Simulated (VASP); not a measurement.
# Sc2Si2O7 (C2/m) in VASP: further runs

Sc2Si2O7 is run at these levels: r2SCAN; tasks: single point, relaxation of cell and atoms.

Program: VASP 6.6.1. These are calculated values, not measurements. Logs are shortened: lines on timing, memory, paths and dates and some standing lists are left out, and cuts for length are marked.

## Step 1: The cell of the first run

It takes space group C2/m (No. 12, monoclinic). Conventional cell: a = 6.514 Å, b = 8.499 Å, c = 4.688 Å, α = 90.00°, β = 102.80°, γ = 90.00°. Within 2.8 Å of Sc (site symmetry 2) lie 6 O at 2.09 to 2.19 Å. Within 2.1 Å of Si (site symmetry m) lie 4 O at 1.61 to 1.63 Å. O (site symmetry 1) has 1 Si at 1.63 Å and 2 Sc at 2.09 to 2.19 Å within 2.2 Å. Within 2.1 Å of O (site symmetry 2/m) lie 2 Si at 1.61 Å. O (site symmetry m) has 1 Si at 1.63 Å and 2 Sc at 2.10 Å within 2.2 Å.

## Step 2: Single point, r2SCAN

The input, POSCAR:

```
Sc2Si2O7
1.0
    3.2569254783     -4.2493518821     -0.0006269937
    3.2569254783      4.2493518821     -0.0006269937
   -1.0375067051      0.0000000000      4.5720342989
Sc Si O
2 2 7
Direct
    0.6903315604      0.3096684396      0.0000000000
    0.3096684396      0.6903315604      0.0000000000
    0.2239584055      0.2239584055      0.4080333443
    0.7760415945      0.7760415945      0.5919666557
    0.0784169939      0.3935104076      0.2131892459
    0.6064895924      0.9215830061      0.7868107541
    0.9215830061      0.6064895924      0.7868107541
    0.3935104076      0.0784169939      0.2131892459
    0.0000000000      0.0000000000      0.5000000000
    0.3938936526      0.3938936526      0.7204715752
    0.6061063474      0.6061063474      0.2795284248
```

The input, INCAR.step1:

```
SYSTEM = Sc2Si2O7
PREC = Accurate
ENCUT = 520
ISMEAR = 0
SIGMA = 0.02
LREAL = .FALSE.
LASPH = .TRUE.
NELM = 100
NBANDS = 47
GGA = PE
ALGO = Normal
EDIFF = 1E-4
LWAVE = .TRUE.
LCHARG = .FALSE.
```

The input, INCAR.step2:

```
SYSTEM = Sc2Si2O7
PREC = Accurate
ENCUT = 520
EDIFF = 1E-7
ISMEAR = 0
SIGMA = 0.02
LREAL = .FALSE.
LASPH = .TRUE.
NELM = 100
ALGO = Normal
ISIF = 2
LWAVE = .FALSE.
LCHARG = .TRUE.
METAGGA = R2SCAN
LMIXTAU = .TRUE.
LELF = .TRUE.
LVHAR = .TRUE.
NBANDS = 47
ISTART = 1
```

The input, KPOINTS:

```
regular mesh
0
G
  4 4 4
  0 0 0
```

Potentials or basis: VASP PAW PBE potentials, release 64 (Sc_sv, Si, O).

The run is started by

```console
$ cat potpaw_PBE.64/Sc_sv/POTCAR potpaw_PBE.64/Si/POTCAR potpaw_PBE.64/O/POTCAR > POTCAR
$ cp INCAR.step1 INCAR
$ mpirun -np 1 vasp_std > vasp.out
$ cp INCAR.step2 INCAR
$ mpirun -np 1 vasp_std > vasp.out
```

OUTCAR:

```text
SYSTEM = Sc2Si2O7
   PREC = Accurate
   ENCUT = 520
   EDIFF = 1E-7
   ISMEAR = 0
   LREAL = .FALSE.
   LASPH = .TRUE.
   NELM = 100
   ISIF = 2
   METAGGA = R2SCAN
   ISTART = 1

 ion  position               nearest neighbor table
   1  0.690  0.310  0.000-   5 2.09   6 2.09  10 2.10  11 2.10   7 2.19   8 2.19   2 3.24   2 3.41
                             2 3.41
   2  0.310  0.690  0.000-   7 2.09   8 2.09  10 2.10  11 2.10   5 2.19   6 2.19   1 3.24   1 3.41
                             1 3.41
   3  0.224  0.224  0.408-   9 1.61  10 1.63   5 1.63   8 1.63
   4  0.776  0.776  0.592-   9 1.61  11 1.63   6 1.63   7 1.63
   5  0.078  0.394  0.213-   3 1.63   1 2.09   2 2.19
   6  0.606  0.922  0.787-   4 1.63   1 2.09   2 2.19
   7  0.922  0.606  0.787-   4 1.63   2 2.09   1 2.19
   8  0.394  0.078  0.213-   3 1.63   2 2.09   1 2.19
   9  0.000  0.000  0.500-   3 1.61   4 1.61
  10  0.394  0.394  0.720-   3 1.63   2 2.10   1 2.10
  11  0.606  0.606  0.280-   4 1.63   2 2.10   1 2.10

  LATTYP: Found a base centered monoclinic cell.
 ALAT       =     6.5138510773
 B/A-ratio  =     1.3047126290
 C/A-ratio  =     0.7197392825
 COS(beta)  =    -0.2214859331

  Lattice vectors:

 A1 = (   3.2569254783,  -4.2493518821,  -0.0006269937)
 A2 = (   3.2569254783,   4.2493518821,  -0.0006269937)
 A3 = (  -1.0375067051,   0.0000000000,   4.5720342989)

Analysis of symmetry for initial positions (statically):
=====================================================================
 Subroutine PRICEL returns:
 Original cell was already a primitive cell.

 Routine SETGRP: Setting up the symmetry group for a
 base centered monoclinic supercell.

 Subroutine GETGRP returns: Found  4 space group operations
 (whereof  4 operations were pure point group operations)
 out of a pool of  4 trial point group operations.

The static configuration has the point symmetry C_2h.

Analysis of symmetry for dynamics (positions and initial velocities):
=====================================================================
 Subroutine PRICEL returns:
 Original cell was already a primitive cell.

 Routine SETGRP: Setting up the symmetry group for a
 base centered monoclinic supercell.

 Subroutine GETGRP returns: Found  4 space group operations
 (whereof  4 operations were pure point group operations)
 out of a pool of  4 trial point group operations.

The dynamic configuration has the point symmetry C_2h.

 Subroutine INISYM returns: Found  4 space group operations
 (whereof  4 operations are pure point group operations),
 and found     1 'primitive' translations

----------------------------------------------------------------------------------------

                                     Primitive cell

  volume of cell :     126.5468

  direct lattice vectors                    reciprocal lattice vectors
     3.256925478 -4.249351882 -0.000626994     0.153525724 -0.117665003  0.034838752
     3.256925478  4.249351882 -0.000626994     0.153525724  0.117665003  0.034838752
    -1.037506705  0.000000000  4.572034299     0.000042108  0.000000000  0.218730574

  length of vectors
     5.353928967  5.353928967  4.688274501     0.196542462  0.196542462  0.218730578

  position of ions in fractional coordinates (direct lattice)
     0.690331560  0.309668440  1.000000000
     0.309668440  0.690331560  1.000000000
     0.223958405  0.223958405  0.408033344
     0.776041595  0.776041595  0.591966656
     0.078416994  0.393510408  0.213189246
     0.606489592  0.921583006  0.786810754
     0.921583006  0.606489592  0.786810754
     0.393510408  0.078416994  0.213189246
     0.000000000  0.000000000  0.500000000
     0.393893653  0.393893653  0.720471575
     0.606106347  0.606106347  0.279528425

  ion indices of the primitive-cell ions
   primitive index   ion index
                 1           1
                 2           2
                 3           3
                 4           4
                 5           5
                 6           6
                 7           7
                 8           8
                 9           9
                10          10
                11          11

----------------------------------------------------------------------------------------

 KPOINTS: regular mesh

Automatic generation of k-mesh.
 Grid dimensions read from file:
 generate k-points for:    4    4    4

 Generating k-lattice:

  Cartesian coordinates                     Fractional coordinates (reciprocal lattice)
     0.038381431 -0.029416251  0.008709688     0.250000000 -0.000000000  0.000000000
     0.038381431  0.029416251  0.008709688    -0.000000000  0.250000000  0.000000000
     0.000010527  0.000000000  0.054682644    -0.000000000 -0.000000000  0.250000000

  Length of vectors
     0.049135616  0.049135616  0.054682645

  Shift w.r.t. Gamma in fractional coordinates (k-lattice)
     0.000000000  0.000000000  0.000000000

 Subroutine IBZKPT returns following result:
 ===========================================

 Found     24 irreducible k-points:

 Following reciprocal coordinates:
            Coordinates               Weight
  0.000000  0.000000  0.000000      1.000000
  0.250000 -0.000000  0.000000      4.000000
  0.500000 -0.000000  0.000000      2.000000
  0.250000  0.250000  0.000000      2.000000
  0.500000  0.250000  0.000000      4.000000
 -0.250000  0.250000  0.000000      2.000000
[... 16 lines left out ...]
 -0.250000  0.250000  0.500000      2.000000
  0.500000  0.500000  0.500000      1.000000
   k-points           NKPTS =     24   k-points in BZ     NKDIM =     24   number of bands    NBANDS=     47
   number of dos      NEDOS =    301   number of ions     NIONS =     11
   total plane-waves  NPLWV =  57600
   dimension x,y,z NGX =    40 NGY =   40 NGZ =   36
   dimension x,y,z NGXF=    80 NGYF=   80 NGZF=   72
   ions per type =               2   2   7
   NGX,Y,Z   is equivalent  to a cutoff of  12.42, 12.42, 12.77 a.u.
   NGXF,Y,Z  is equivalent  to a cutoff of  24.84, 24.84, 25.53 a.u.
 SYSTEM =  Sc2Si2O7
   PREC   = accura    normal or accurate (medium, high low for compatibility)
   ISTART =      1    job   : 0-new  1-cont  2-samecut
   ICHARG =      0    charge: 1-file 2-atom 10-const
   ISPIN  =      1    spin polarized calculation?
   LNONCOLLINEAR =      F non collinear calculations
   LSORBIT =      F    spin-orbit coupling
   LASPH  =      T    aspherical Exc in radial PAW
   ENCUT  =  520.0 eV  38.22 Ry    6.18 a.u.   9.95  9.95  8.72*2*pi/ulx,y,z
   NELM   =    100;   NELMIN=  2; NELMDL=  0     # of ELM steps
   EDIFF  = 0.1E-06   stopping-criterion for ELM
   LREAL  =      F    real-space projection
   EDIFFG = 0.1E-05   stopping-criterion for IOM
   NSW    =      0    number of steps for IOM
   IBRION =     -1    ionic relax: 0-MD 1-quasi-New 2-CG
   NFREE  =      0    steps in history (QN), initial steepest desc. (CG)
   ISIF   =      2    stress and relaxation
   ISYM   =      2    0-nonsym 1-usesym 2-fastsym
   POTIM  = 0.5000    time-step for ionic-motion
   TEBEG  =    0.0;   TEEND  =   0.0 temperature during run
   PSTRESS=    0.0 pullay stress
   NELECT =      72.0000    total number of electrons
   NUPDOWN=      -1.0000    fix difference up-down
   EMIN   =  10.00;   EMAX   =-10.00  energy-range for DOS
   EFERMI =   0.00;   METHOD = LEGACY
   ISMEAR =     0;   SIGMA  =   0.02  broadening in eV -4-tet -1-fermi 0-gaus
   EFERMI_NEDOS =   21; number of points for ismear=-14 and -15
   IALGO  =     38    algorithm
   IMIX   =      4    mixing-type and parameters
     AMIX     =   0.40;   BMIX     =  1.00
     AMIX_MAG =   1.60;   BMIX_MAG =  1.00
  volume/ion in A,a.u.               =      11.50        77.63
  Fermi-wavevector in a.u.,A,eV,Ry     =   1.356548  2.563505 25.037765  1.840224
  Thomas-Fermi vector in A             =   2.483542
   LORBIT       =      0    0 simple, 1 ext, 2 COOP (PROOUT), +10 PAW based schemes
   METAGGA = R2SCAN    functional components
   LHFCALC =     F    Hartree Fock is set to
   AEXX    =    0.0000 exact exchange contribution
   IVDW    =     0    specifies the selected vdW correction
   LEPSILON=     F    determine dielectric tensor
   LRPA    =     F    only Hartree local field effects (RPA)
 non-spin polarized calculation
 Gauss-broadening in eV      SIGMA  =   0.02
  energy-cutoff  :      520.00
  volume of cell :      126.55
 maximum number of plane-waves:      3426
   NGX = 19   NGY = 19   NGZ = 17

 number of electron      71.9999983 magnetization

 Free energy of the ion-electron system (eV)
  ---------------------------------------------------
  ext. energy  EPLUGINS =         0.00000000
  ---------------------------------------------------
  free energy    TOTEN  =      -120.03545272 eV

  energy without entropy =     -120.03545272  energy(sigma->0) =     -120.03545272

 E-fermi :   2.4062     XC(G=0): -11.0159

 val. band max:        2.2213825714   @ k =   0.0000   0.0000   0.0000
 cond. band min:       7.1973019669   @ k =   0.5000   0.5000   0.0000
 fundamental gap:      4.9759193955
 Fermi energy:         2.4061669927

 k-point     1 :       0.0000    0.0000    0.0000
  band No.  band energies     occupation
      1     -46.9998      2.00000
      2     -46.9691      2.00000
      3     -24.8531      2.00000
      4     -24.8035      2.00000
      5     -24.7831      2.00000
      6     -24.6584      2.00000
[... 39 lines left out ...]
     46       9.7340      0.00000
     47      10.1414      0.00000

 k-point     2 :       0.2500   -0.0000    0.0000
  band No.  band energies     occupation
      1     -46.9964      2.00000
      2     -46.9724      2.00000
      3     -24.8652      2.00000
      4     -24.7771      2.00000
      5     -24.7687      2.00000
      6     -24.6734      2.00000
[... 1092 lines left out ...]
 k-point    24 :       0.5000    0.5000    0.5000
  band No.  band energies     occupation
      1     -46.9851      2.00000
      2     -46.9836      2.00000
      3     -24.8706      2.00000
      4     -24.8276      2.00000
      5     -24.7283      2.00000
      6     -24.7232      2.00000
[... 39 lines left out ...]
     46      10.0924      0.00000
     47      12.9892      0.00000

------------------------ aborting loop because EDIFF is reached ----------------------------------------

  FORCE on cell =-STRESS in cart. coord.  units (eV):
  Direction    XX          YY          ZZ          XY          YZ          ZX
  --------------------------------------------------------------------------------------
  -------------------------------------------------------------------------------------
  Total        0.7129879      0.8885563      0.7132013      0.0000000      0.0000000      0.1181070
  in kB        9.0269636     11.2497927      9.0296661      0.0000000      0.0000000      1.4953237
  external PRESSURE =       9.7688075 kB  Pullay stress =       0.0000000 kB

 VOLUME and BASIS-vectors are now :
 -----------------------------------------------------------------------------
  energy-cutoff  :      520.00
  volume of cell :      126.55
      direct lattice vectors                 reciprocal lattice vectors
     3.256925478 -4.249351882 -0.000626994     0.153525724 -0.117665003  0.034838752
     3.256925478  4.249351882 -0.000626994     0.153525724  0.117665003  0.034838752
    -1.037506705  0.000000000  4.572034299     0.000042108  0.000000000  0.218730574

 POSITION                                       TOTAL-FORCE (eV/Angst)
 -----------------------------------------------------------------------------------
      3.25693     -1.61757     -0.00063        -0.000000     -0.023183     -0.000000
      3.25693      1.61757     -0.00063        -0.000000      0.023183     -0.000000
      1.03549      0.00000      1.86526        -0.019248      0.000000      0.017222
      4.44085      0.00000      2.70552         0.019248      0.000000     -0.017222
      1.31585      1.33894      0.97441         0.013824     -0.011755      0.028520
      4.16050      1.33894      3.59637        -0.013824     -0.011755     -0.028520
      4.16050     -1.33894      3.59637        -0.013824      0.011755     -0.028520
      1.31585     -1.33894      0.97441         0.013824      0.011755      0.028520
     -0.51875      0.00000      2.28602        -0.000000      0.000000     -0.000000
      1.81827      0.00000      3.29353        -0.001277      0.000000     -0.044368
      3.65807      0.00000      1.27725         0.001277      0.000000      0.044368
 -----------------------------------------------------------------------------------
    total drift:                                0.000000     -0.000000     -0.000000

  FREE ENERGIE OF THE ION-ELECTRON SYSTEM (eV)
  ---------------------------------------------------
  free  energy   TOTEN  =      -120.0354527163 eV

  energy  without entropy=     -120.0354527163  energy(sigma->0) =     -120.03545272
```

Wall time 19 min (1 thread of AMD EPYC 7R13, shared host); peak memory 0.28 GiB.

Results:

| Item | Value |
| --- | --- |
| Free energy | -120.0355 eV |
| Pressure | 1.0 GPa |
| Largest force | 0.044 eV/Å |
| Band gap on the k mesh | 4.98 eV, indirect (least direct gap 5.16 eV) |

Forces in eV/Å, atoms in the order of the input:
```
Sc   0.000 -0.023  0.000
Sc   0.000  0.023  0.000
Si  -0.019  0.000  0.017
Si   0.019  0.000 -0.017
O    0.014 -0.012  0.029
O   -0.014 -0.012 -0.029
O   -0.014  0.012 -0.029
O    0.014  0.012  0.029
O    0.000  0.000  0.000
O   -0.001  0.000 -0.044
O    0.001  0.000  0.044
```

Stress tensor (GPa, compression positive):
```
0.90 0.00 0.15
0.00 1.12 0.00
0.15 0.00 0.90
```

Caveat: the PAW data sets were made with another functional, which shifts forces and pressure a little. A k mesh can miss the band edges.

[end of part 1 of 2]
